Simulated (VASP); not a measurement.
# Gap, carriers and strain in HfS2 (P-3m1), part 9 of 10

Wanted: where the band edges of HfS2 lie, how heavy the carriers are and how strain moves the gap. The start is a computed cell from the Materials Project.

VASP 6.6.1, plane waves and PAW; the level of theory is named at each step.

So far, least gap on mesh and path (eV): step 3 (bands on a dense mesh) 1.17; step 8 (bands on the mesh of the strain series) 1.17; step 10 (bands of the strained cell, strain hydrostatic -0.5 %) 1.12; step 12 (bands of the strained cell, strain hydrostatic 0.5 %) 1.22; step 18 (bands of the strained cell) 1.14.

**20. Bands of the strained cell**

Level of this step: PBE; plane waves and PAW (Hf_pv, S) (VASP).

INCAR

```
SYSTEM = HfS2
PREC = Accurate
ENCUT = 400
EDIFF = 1E-06
NELM = 100
ISMEAR = 0
SIGMA = 0.02
LREAL = .FALSE.
ALGO = Normal
GGA = PE
NBANDS = 24
LASPH = .TRUE.
LORBIT = 11
LWAVE = .FALSE.
LCHARG = .FALSE.
KPAR = 4
ISIF = 2
```

POSCAR

```
HfS2
1.0
    3.6396640000      0.0000000000      0.0000000000
   -1.8198320000      3.1678022100      0.0000000000
    0.0000000000      0.0000000000      6.0555620000
Hf S
1 2
Direct
    0.0000000000      0.0000000000      0.0000000000
    0.6670323502      0.3340637004      0.7625662066
    0.3329676498      0.6659362996      0.2374337934
```

KPOINTS

```
Automatic mesh
0
Gamma
8 8 6
0 0 0
```

KPOINTS_OPT

```
Line mode
16
Line-mode
Reciprocal
  0.00000000   0.00000000   0.00000000 GAMMA
 -0.66501236   0.33250618   0.00000000 X

 -0.66501236   0.33250618   0.00000000 X
 -0.50000000   0.00000000   0.00000000 S

 -0.50000000   0.00000000   0.00000000 S
 -0.50000000   0.00000000   0.50000000 R

 -0.50000000   0.00000000   0.50000000 R
 -0.66501236   0.33250618   0.50000000 A

 -0.66501236   0.33250618   0.50000000 A
  0.00000000   0.00000000   0.50000000 Z

  0.00000000   0.00000000   0.50000000 Z
  0.00000000   0.00000000   0.00000000 GAMMA

  0.00000000   0.00000000   0.00000000 GAMMA
  0.00000000  -0.50000000   0.00000000 Y

  0.00000000  -0.50000000   0.00000000 Y
 -0.33498764  -0.33250618   0.00000000 X1

 -0.33498764  -0.33250618   0.00000000 X1
 -0.33498764  -0.33250618   0.50000000 A1

 -0.33498764  -0.33250618   0.50000000 A1
  0.00000000  -0.50000000   0.50000000 T

  0.00000000  -0.50000000   0.50000000 T
  0.00000000  -0.50000000   0.00000000 Y

  0.00000000   0.00000000   0.50000000 Z
  0.00000000  -0.50000000   0.50000000 T
```

Potentials, in the order of the species: Hf_pv and S (PBE family, release 64).

On the command line:

```bash
> mpirun -np 4 vasp_std
```

Output:

```text
[... set-up lines as in an earlier step ...]
 entering main loop
       N       E                     dE             d eps       ncg     rms          rms(c)
DAV:   1     0.787611697010E+02    0.78761E+02   -0.88833E+03  5472   0.658E+02
DAV:   2    -0.198954731283E+02   -0.98657E+02   -0.94359E+02  6896   0.178E+02
DAV:   3    -0.247096054635E+02   -0.48141E+01   -0.47918E+01  7224   0.335E+01
DAV:   4    -0.247685265327E+02   -0.58921E-01   -0.58913E-01  6688   0.441E+00
[...]
DAV:  12    -0.229104734437E+02   -0.10148E-04   -0.25424E-05  6816   0.234E-02    0.192E-02
DAV:  13    -0.229104768417E+02   -0.33980E-05   -0.55604E-06  7120   0.100E-02    0.596E-03
DAV:  14    -0.229104772130E+02   -0.37135E-06   -0.57956E-07  5992   0.370E-03
   1 F= -.22910477E+02 E0= -.22910477E+02  d E =-.145084E-20
 Start KPOINTS_OPT (optional k-point list driver)
k-point batch [1-114\192]
       N       E                     dE             ncg
DAV:   1    -0.109715347916E+05   -0.66175E+05     5472
DAV:   2    -0.218783338614E+05   -0.10907E+05     6952
DAV:   3    -0.223964545841E+05   -0.51812E+03     7192
DAV:   4    -0.224030330269E+05   -0.65784E+01     6848
DAV:   5    -0.224031570314E+05   -0.12400E+00     7480
DAV:   6    -0.224031601817E+05   -0.31503E-02     7000
DAV:   7    -0.224031602738E+05   -0.92168E-04     7392
DAV:   8    -0.224031602764E+05   -0.26052E-05     4912
DAV:   9    -0.224031602769E+05   -0.44756E-06     5312
k-point batch [115-192\192]
       N       E                     dE             ncg
DAV:   1     0.304202400388E+03   -0.57152E+05     3776
DAV:   2    -0.710803485414E+04   -0.74122E+04     4768
DAV:   3    -0.745087635764E+04   -0.34284E+03     4896
DAV:   4    -0.745518999621E+04   -0.43136E+01     4616
DAV:   5    -0.745527078750E+04   -0.80791E-01     5096
DAV:   6    -0.745527281702E+04   -0.20295E-02     4736
DAV:   7    -0.745527287584E+04   -0.58825E-04     5112
DAV:   8    -0.745527287745E+04   -0.16112E-05     3200
DAV:   9    -0.745527287773E+04   -0.27837E-06     3704
```

Run time: 63 s. Hardware: 4 MPI ranks of Intel Xeon Platinum 8488C (Sapphire Rapids), shared host; peak memory 1.2 GiB; 4.1 min of CPU time.

Parts of OUTCAR (step 20):

```text
  Total        0.1198161     -0.1156981      0.4309148      0.0000000     -0.0005897      0.0000000
  in kB        2.7494887     -2.6549914      9.8884501      0.0000000     -0.0135313      0.0000000
  external PRESSURE =       3.3276491 kB  Pullay stress =       0.0000000 kB

 POSITION                                       TOTAL-FORCE (eV/Angst)
 -----------------------------------------------------------------------------------
      0.00000      0.00000      0.00000         0.000000      0.000000      0.000000
      1.81983      1.05825      4.61777        -0.000000     -0.000700     -0.000585
     -0.00000      2.10955      1.43780         0.000000      0.000700      0.000585
 -----------------------------------------------------------------------------------
    total drift:                                0.000000      0.000000      0.000000

  FREE ENERGIE OF THE ION-ELECTRON SYSTEM (eV)
  ---------------------------------------------------
  free  energy   TOTEN  =       -22.9104772130 eV

  energy  without entropy=      -22.9104772130  energy(sigma->0) =      -22.91047721

[... 2 parts as in an earlier step ...]

[... 1 further part left out ...]
[key lines of the parts left out:]
E-fermi :   2.9549
```

The run ends at a pressure of 0.33 GPa, with forces up to 9.1e-4 eV/Å.

**21. Strained cell, atoms relaxed**

Changes to INCAR since step 20:

```diff
@@ -10,3 +10,3 @@
 GGA = PE
-NBANDS = 24
+NBANDS = 17
 LASPH = .TRUE.
@@ -16,2 +16,5 @@
 KPAR = 4
+IBRION = 2
+NSW = 30
 ISIF = 2
+EDIFFG = -0.003
```

POSCAR

```
HfS2
1.0
    3.6396640000      0.0000000000      0.0000000000
   -1.8198320000      3.1520420000      0.0000000000
    0.0000000000      0.0000000000      6.0252841900
Hf S
1 2
Direct
    0.0000000000      0.0000000000      0.0000000000
    0.6666670000      0.3333330000      0.7618284402
    0.3333330000      0.6666670000      0.2381715598
```

KPOINTS is that of step 20.

On the command line:

```bash
> mpirun -np 4 vasp_std
```

Output:

```text
[... set-up lines as in an earlier step ...]
 entering main loop
       N       E                     dE             d eps       ncg     rms          rms(c)
DAV:   1     0.795553396482E+02    0.79555E+02   -0.95045E+03  1724   0.930E+02
DAV:   2    -0.201123327023E+02   -0.99668E+02   -0.97013E+02  2253   0.217E+02
DAV:   3    -0.246878939186E+02   -0.45756E+01   -0.45619E+01  2253   0.423E+01
DAV:   4    -0.247432713409E+02   -0.55377E-01   -0.55349E-01  2413   0.546E+00
[...]
DAV:  12    -0.229073013315E+02   -0.15564E-05   -0.25417E-05  2168   0.277E-02    0.286E-02
DAV:  13    -0.229073041497E+02   -0.28182E-05   -0.65474E-06  2060   0.145E-02    0.910E-03
DAV:  14    -0.229073043798E+02   -0.23010E-06   -0.82607E-07  1776   0.578E-03
   1 F= -.22907304E+02 E0= -.22907304E+02  d E =-.229073E+02
[...]
2 F= -.22907714E+02 E0= -.22907714E+02  d E =-.409539E-03
[...]
3 F= -.22907792E+02 E0= -.22907792E+02  d E =-.488010E-03
[...]
4 F= -.22907795E+02 E0= -.22907795E+02  d E =-.490263E-03
[...]
reached required accuracy - stopping structural energy minimisation
```

Run time: 24 s. Hardware: 4 MPI ranks; peak memory 0.72 GiB; 94 s of CPU time.

OUTCAR, selected parts (step 21):

```text
  Total        0.1829517      0.1829518      0.4833016      0.0000000      0.0000000      0.0000000
  in kB        4.2404926      4.2404940     11.2020634      0.0000000      0.0000000      0.0000000
  external PRESSURE =       6.5610166 kB  Pullay stress =       0.0000000 kB

 POSITION                                       TOTAL-FORCE (eV/Angst)
 -----------------------------------------------------------------------------------
      0.00000      0.00000      0.00000        -0.000000      0.000000      0.000000
      1.81983      1.05068      4.58386         0.000000     -0.000000     -0.000173
     -0.00000      2.10136      1.44142        -0.000000      0.000000      0.000173
 -----------------------------------------------------------------------------------
    total drift:                               -0.000000     -0.000000      0.000000

  FREE ENERGIE OF THE ION-ELECTRON SYSTEM (eV)
  ---------------------------------------------------
  free  energy   TOTEN  =       -22.9077946431 eV

  energy  without entropy=      -22.9077946431  energy(sigma->0) =      -22.90779464

[... 2 parts as in an earlier step ...]

[... 2 further parts left out ...]
[key lines of the parts left out:]
E-fermi :   3.0778
```

**22. Bands of the strained cell**

Changes to INCAR since step 21:

```diff
@@ -10,3 +10,3 @@
 GGA = PE
-NBANDS = 17
+NBANDS = 24
 LASPH = .TRUE.
@@ -16,5 +16,2 @@
 KPAR = 4
-IBRION = 2
-NSW = 30
 ISIF = 2
-EDIFFG = -0.003
```

POSCAR

```
HfS2
1.0
    3.6396640000      0.0000000000      0.0000000000
   -1.8198320000      3.1520420000      0.0000000000
    0.0000000000      0.0000000000      6.0252841900
Hf S
1 2
Direct
    0.0000000000      0.0000000000      0.0000000000
    0.6666670000      0.3333330000      0.7607709697
    0.3333330000      0.6666670000      0.2392290303
```

KPOINTS is that of step 21.

KPOINTS_OPT

```
Line mode
16
Line-mode
Reciprocal
  0.00000000   0.00000000   0.00000000 GAMMA
  0.50000000   0.00000000   0.00000000 M

  0.50000000   0.00000000   0.00000000 M
  0.33333333   0.33333333   0.00000000 K

  0.33333333   0.33333333   0.00000000 K
  0.00000000   0.00000000   0.00000000 GAMMA

  0.00000000   0.00000000   0.00000000 GAMMA
  0.00000000   0.00000000   0.50000000 A

  0.00000000   0.00000000   0.50000000 A
  0.50000000   0.00000000   0.50000000 L

  0.50000000   0.00000000   0.50000000 L
  0.33333333   0.33333333   0.50000000 H

  0.33333333   0.33333333   0.50000000 H
  0.00000000   0.00000000   0.50000000 A

  0.50000000   0.00000000   0.50000000 L
  0.50000000   0.00000000   0.00000000 M

  0.33333333   0.33333333   0.00000000 K
  0.33333333   0.33333333   0.50000000 H
```

On the command line:

```bash
> mpirun -np 4 vasp_std
```

Output:

```text
[... set-up lines as in an earlier step ...]
 entering main loop
       N       E                     dE             d eps       ncg     rms          rms(c)
DAV:   1     0.792244880809E+02    0.79224E+02   -0.89037E+03  2400   0.660E+02
DAV:   2    -0.198448023770E+02   -0.99069E+02   -0.94492E+02  3024   0.179E+02
DAV:   3    -0.246891798529E+02   -0.48444E+01   -0.48226E+01  3128   0.341E+01
DAV:   4    -0.247484502010E+02   -0.59270E-01   -0.59260E-01  2976   0.443E+00
[...]
DAV:  12    -0.229077909967E+02   -0.88784E-05   -0.25267E-05  2920   0.233E-02    0.191E-02
DAV:  13    -0.229077942783E+02   -0.32816E-05   -0.56396E-06  3120   0.100E-02    0.575E-03
DAV:  14    -0.229077946355E+02   -0.35715E-06   -0.58945E-07  2608   0.371E-03
   1 F= -.22907795E+02 E0= -.22907795E+02  d E =-.434923E-25
 Start KPOINTS_OPT (optional k-point list driver)
k-point batch [1-50\144]
       N       E                     dE             ncg
DAV:   1    -0.475868783061E+04   -0.26822E+05     2408
DAV:   2    -0.950720719829E+04   -0.47485E+04     2984
DAV:   3    -0.973448688784E+04   -0.22728E+03     3200
DAV:   4    -0.973731469879E+04   -0.28278E+01     2888
DAV:   5    -0.973736802546E+04   -0.53327E-01     3296
DAV:   6    -0.973736937435E+04   -0.13489E-02     2992
DAV:   7    -0.973736941315E+04   -0.38802E-04     3320
DAV:   8    -0.973736941424E+04   -0.10912E-05     2176
DAV:   9    -0.973736941442E+04   -0.17652E-06     2336
[...]
k-point batch [101-144\144]
       N       E                     dE             ncg
DAV:   1     0.268677079129E+03   -0.30924E+05     2112
DAV:   2    -0.397318437938E+04   -0.42419E+04     2704
DAV:   3    -0.416879404803E+04   -0.19561E+03     2832
DAV:   4    -0.417117106208E+04   -0.23770E+01     2608
DAV:   5    -0.417121586163E+04   -0.44800E-01     2912
DAV:   6    -0.417121699546E+04   -0.11338E-02     2656
DAV:   7    -0.417121702902E+04   -0.33566E-04     2888
DAV:   8    -0.417121702994E+04   -0.92081E-06     1832
```

Elapsed: 38 s, on 4 MPI ranks; peak memory 0.88 GiB; 2.4 min of CPU time.

OUTCAR, selected parts (step 22):

```text
  Total        0.1832956      0.1832956      0.4847492      0.0000000      0.0000000      0.0000000
  in kB        4.2484621      4.2484635     11.2356152      0.0000000      0.0000000      0.0000000
  external PRESSURE =       6.5775136 kB  Pullay stress =       0.0000000 kB

 POSITION                                       TOTAL-FORCE (eV/Angst)
 -----------------------------------------------------------------------------------
      0.00000      0.00000      0.00000         0.000000      0.000000      0.000000
      1.81983      1.05068      4.58386        -0.000000      0.000000     -0.000283
     -0.00000      2.10136      1.44142         0.000000     -0.000000      0.000283
 -----------------------------------------------------------------------------------
    total drift:                               -0.000000     -0.000000      0.000000

  FREE ENERGIE OF THE ION-ELECTRON SYSTEM (eV)
  ---------------------------------------------------
  free  energy   TOTEN  =       -22.9077946355 eV

  energy  without entropy=      -22.9077946355  energy(sigma->0) =      -22.90779464

[... 2 parts as in an earlier step ...]

[... 1 further part left out ...]
[key lines of the parts left out:]
E-fermi :   3.0693
```

The run ends at a pressure of 0.66 GPa, with forces up to 2.8e-4 eV/Å.

**23. Strained cell, atoms relaxed**

Changes to INCAR since step 22:

```diff
@@ -10,3 +10,3 @@
 GGA = PE
-NBANDS = 24
+NBANDS = 17
 LASPH = .TRUE.
@@ -16,2 +16,5 @@
 KPAR = 4
+IBRION = 2
+NSW = 30
 ISIF = 2
+EDIFFG = -0.003
```

POSCAR

```
HfS2
1.0
    3.6396640000      0.0000000000      0.0000000000
   -1.8198320000      3.1520420000      0.0000000000
    0.0000000000      0.0000000000      6.0858398100
Hf S
1 2
Direct
    0.0000000000      0.0000000000      0.0000000000
    0.6666670000      0.3333330000      0.7618284402
    0.3333330000      0.6666670000      0.2381715598
```

KPOINTS is that of step 22.

On the command line:

```bash
> mpirun -np 4 vasp_std
```

Output:

```text
[... set-up lines as in an earlier step ...]
 entering main loop
       N       E                     dE             d eps       ncg     rms          rms(c)
DAV:   1     0.772665247728E+02    0.77267E+02   -0.95712E+03  1732   0.926E+02
DAV:   2    -0.203703373318E+02   -0.97637E+02   -0.95241E+02  2249   0.214E+02
DAV:   3    -0.247067364562E+02   -0.43364E+01   -0.43255E+01  2267   0.414E+01
DAV:   4    -0.247609017999E+02   -0.54165E-01   -0.54137E-01  2386   0.535E+00
[...]
DAV:  12    -0.229118088569E+02   -0.33775E-06   -0.27820E-05  2174   0.286E-02    0.289E-02
DAV:  13    -0.229118117675E+02   -0.29106E-05   -0.68599E-06  2126   0.149E-02    0.889E-03
DAV:  14    -0.229118119947E+02   -0.22728E-06   -0.80681E-07  1757   0.578E-03
   1 F= -.22911812E+02 E0= -.22911812E+02  d E =-.229118E+02
[...]
2 F= -.22912317E+02 E0= -.22912317E+02  d E =-.505480E-03
[...]
3 F= -.22912424E+02 E0= -.22912424E+02  d E =-.612325E-03
[...]
4 F= -.22912427E+02 E0= -.22912427E+02  d E =-.615505E-03
[...]
reached required accuracy - stopping structural energy minimisation
```

Wall time 27 s (4 MPI ranks); peak memory 0.73 GiB.

From OUTCAR (step 23):

```text
  Total        0.1644288      0.1644289      0.3944879      0.0000000      0.0000000      0.0000000
  in kB        3.7732422      3.7732434      9.0525396      0.0000000      0.0000000      0.0000000
  external PRESSURE =       5.5330084 kB  Pullay stress =       0.0000000 kB

 POSITION                                       TOTAL-FORCE (eV/Angst)
 -----------------------------------------------------------------------------------
      3.63966      0.00000      0.00000         0.000000      0.000000      0.000000
      1.81983      1.05068      4.64345        -0.000000     -0.000000      0.000029
     -0.00000      2.10136      1.44239         0.000000      0.000000     -0.000029
 -----------------------------------------------------------------------------------
    total drift:                               -0.000000     -0.000000     -0.000000

  FREE ENERGIE OF THE ION-ELECTRON SYSTEM (eV)
  ---------------------------------------------------
  free  energy   TOTEN  =       -22.9124274992 eV

  energy  without entropy=      -22.9124274992  energy(sigma->0) =      -22.91242750

[... 2 parts as in an earlier step ...]

[... 2 further parts left out ...]
[key lines of the parts left out:]
E-fermi :   2.9809
```

The relaxation ends 0.2 meV an atom lower, with a largest force of 2.9e-5 eV/Å.

**24. Bands of the strained cell**

Changes to INCAR since step 23:

```diff
@@ -10,3 +10,3 @@
 GGA = PE
-NBANDS = 17
+NBANDS = 24
 LASPH = .TRUE.
@@ -16,5 +16,2 @@
 KPAR = 4
-IBRION = 2
-NSW = 30
 ISIF = 2
-EDIFFG = -0.003
```

POSCAR

```
HfS2
1.0
    3.6396640000      0.0000000000      0.0000000000
   -1.8198320000      3.1520420000      0.0000000000
    0.0000000000      0.0000000000      6.0858398100
Hf S
1 2
Direct
    0.0000000000      0.0000000000      0.0000000000
    0.6666670000      0.3333330000      0.7629930063
    0.3333330000      0.6666670000      0.2370069937
```

KPOINTS is that of step 23.

KPOINTS_OPT is that of step 22.

On the command line:

```bash
> mpirun -np 4 vasp_std
```

Output:

```text
[... set-up lines as in an earlier step ...]
 entering main loop
       N       E                     dE             d eps       ncg     rms          rms(c)
DAV:   1     0.798957850719E+02    0.79896E+02   -0.89871E+03  2408   0.659E+02
DAV:   2    -0.198100797225E+02   -0.99706E+02   -0.95507E+02  3024   0.180E+02
DAV:   3    -0.246970938469E+02   -0.48870E+01   -0.48643E+01  3136   0.340E+01
DAV:   4    -0.247561989157E+02   -0.59105E-01   -0.59096E-01  3008   0.443E+00
[...]
DAV:  12    -0.229124236865E+02   -0.96661E-05   -0.26843E-05  3040   0.240E-02    0.186E-02
DAV:  13    -0.229124270710E+02   -0.33845E-05   -0.57657E-06  3080   0.101E-02    0.565E-03
DAV:  14    -0.229124274989E+02   -0.42793E-06   -0.63307E-07  2632   0.379E-03
   1 F= -.22912427E+02 E0= -.22912427E+02  d E =-.201638E-20
 Start KPOINTS_OPT (optional k-point list driver)
k-point batch [1-50\144]
       N       E                     dE             ncg
DAV:   1    -0.489635955004E+04   -0.26927E+05     2400
DAV:   2    -0.961477278849E+04   -0.47184E+04     3144
DAV:   3    -0.983429355583E+04   -0.21952E+03     3160
DAV:   4    -0.983704485996E+04   -0.27513E+01     2960
DAV:   5    -0.983709955550E+04   -0.54696E-01     3312
DAV:   6    -0.983710094601E+04   -0.13905E-02     3064
DAV:   7    -0.983710098772E+04   -0.41707E-04     3296
DAV:   8    -0.983710098891E+04   -0.11941E-05     2216
DAV:   9    -0.983710098911E+04   -0.20057E-06     2344
[...]
k-point batch [101-144\144]
       N       E                     dE             ncg
DAV:   1     0.216137759020E+02   -0.31661E+05     2136
DAV:   2    -0.413431337228E+04   -0.41559E+04     2664
DAV:   3    -0.432857164823E+04   -0.19426E+03     2816
DAV:   4    -0.433098096656E+04   -0.24093E+01     2592
DAV:   5    -0.433102629932E+04   -0.45333E-01     2968
DAV:   6    -0.433102742853E+04   -0.11292E-02     2672
DAV:   7    -0.433102746204E+04   -0.33507E-04     2920
DAV:   8    -0.433102746298E+04   -0.93788E-06     1832
```

Run time: 38 s. Hardware: 4 MPI ranks; peak memory 0.87 GiB.

Parts of OUTCAR (step 24):

```text
  Total        0.1646102      0.1646102      0.3966722      0.0000000      0.0000000      0.0000000
  in kB        3.7774036      3.7774049      9.1026640      0.0000000      0.0000000      0.0000000
  external PRESSURE =       5.5524908 kB  Pullay stress =       0.0000000 kB

 POSITION                                       TOTAL-FORCE (eV/Angst)
 -----------------------------------------------------------------------------------
      0.00000      0.00000      0.00000        -0.000000      0.000000      0.000000
      1.81983      1.05068      4.64345        -0.000000     -0.000000      0.000016
     -0.00000      2.10136      1.44239         0.000000      0.000000     -0.000016
 -----------------------------------------------------------------------------------
    total drift:                               -0.000000     -0.000000      0.000000

  FREE ENERGIE OF THE ION-ELECTRON SYSTEM (eV)
  ---------------------------------------------------
  free  energy   TOTEN  =       -22.9124274989 eV

  energy  without entropy=      -22.9124274989  energy(sigma->0) =      -22.91242750

[... 2 parts as in an earlier step ...]

[... 1 further part left out ...]
[key lines of the parts left out:]
E-fermi :   2.9268
```

The run ends at a pressure of 0.56 GPa.

**25. Deformation of the gap**

This step: gap under strain, PBE; plane waves and PAW (VASP 6.6.1).

The slopes are differences of the gaps above.

This step runs nothing: it gathers the runs above.

Where slopes are missing, an edge lies between the mesh points, and the path need not meet all the copies that this strain parts, so a lower one can be missed; linear strain along the axis, or along all three, without spin-orbit coupling; gaps are the least on mesh and path; a direction without two finished runs is left out; the two slopes differ by curvature, or where strain splits an edge or moves it to another point. Gap under strain:

| strain | gap at -0.5 % (eV) | gap unstrained (eV) | gap at +0.5 % (eV) | slope under compression (eV per unit strain) | slope under tension (eV per unit strain) |
| --- | --- | --- | --- | --- | --- |
| hydrostatic | 1.121 | 1.169 | 1.216 | 9.64 | 9.44 |
| along x | 1.138 | 1.169 | 1.182 | - | - |
| along y | 1.142 | 1.169 | 1.176 | - | - |
| along z | 1.152 | 1.169 | 1.187 | 3.42 | 3.68 |

(Continued in part 10 of 10.)

[Lines on the potential files, build, host, timing and source positions are cut from VASP's logs without a mark.]

[Logs are printed without paths, hosts, clocks, repeated set-up lines and the standing remarks that a program may print on its own settings, such as how far it seeks lower states.]

[Hosts, paths, dates, database ids (printed as entryN), source tags and the programs' standing remarks are cut or masked in the printed files.]

[In band tables of VASP the shares of atoms and orbitals are scaled to a sum of 1 inside the atoms' spheres.]

[Gaps and slopes under strain along one axis are those of the sampled path and mesh points; where strain splits equal valleys, another of them can be the edge.]
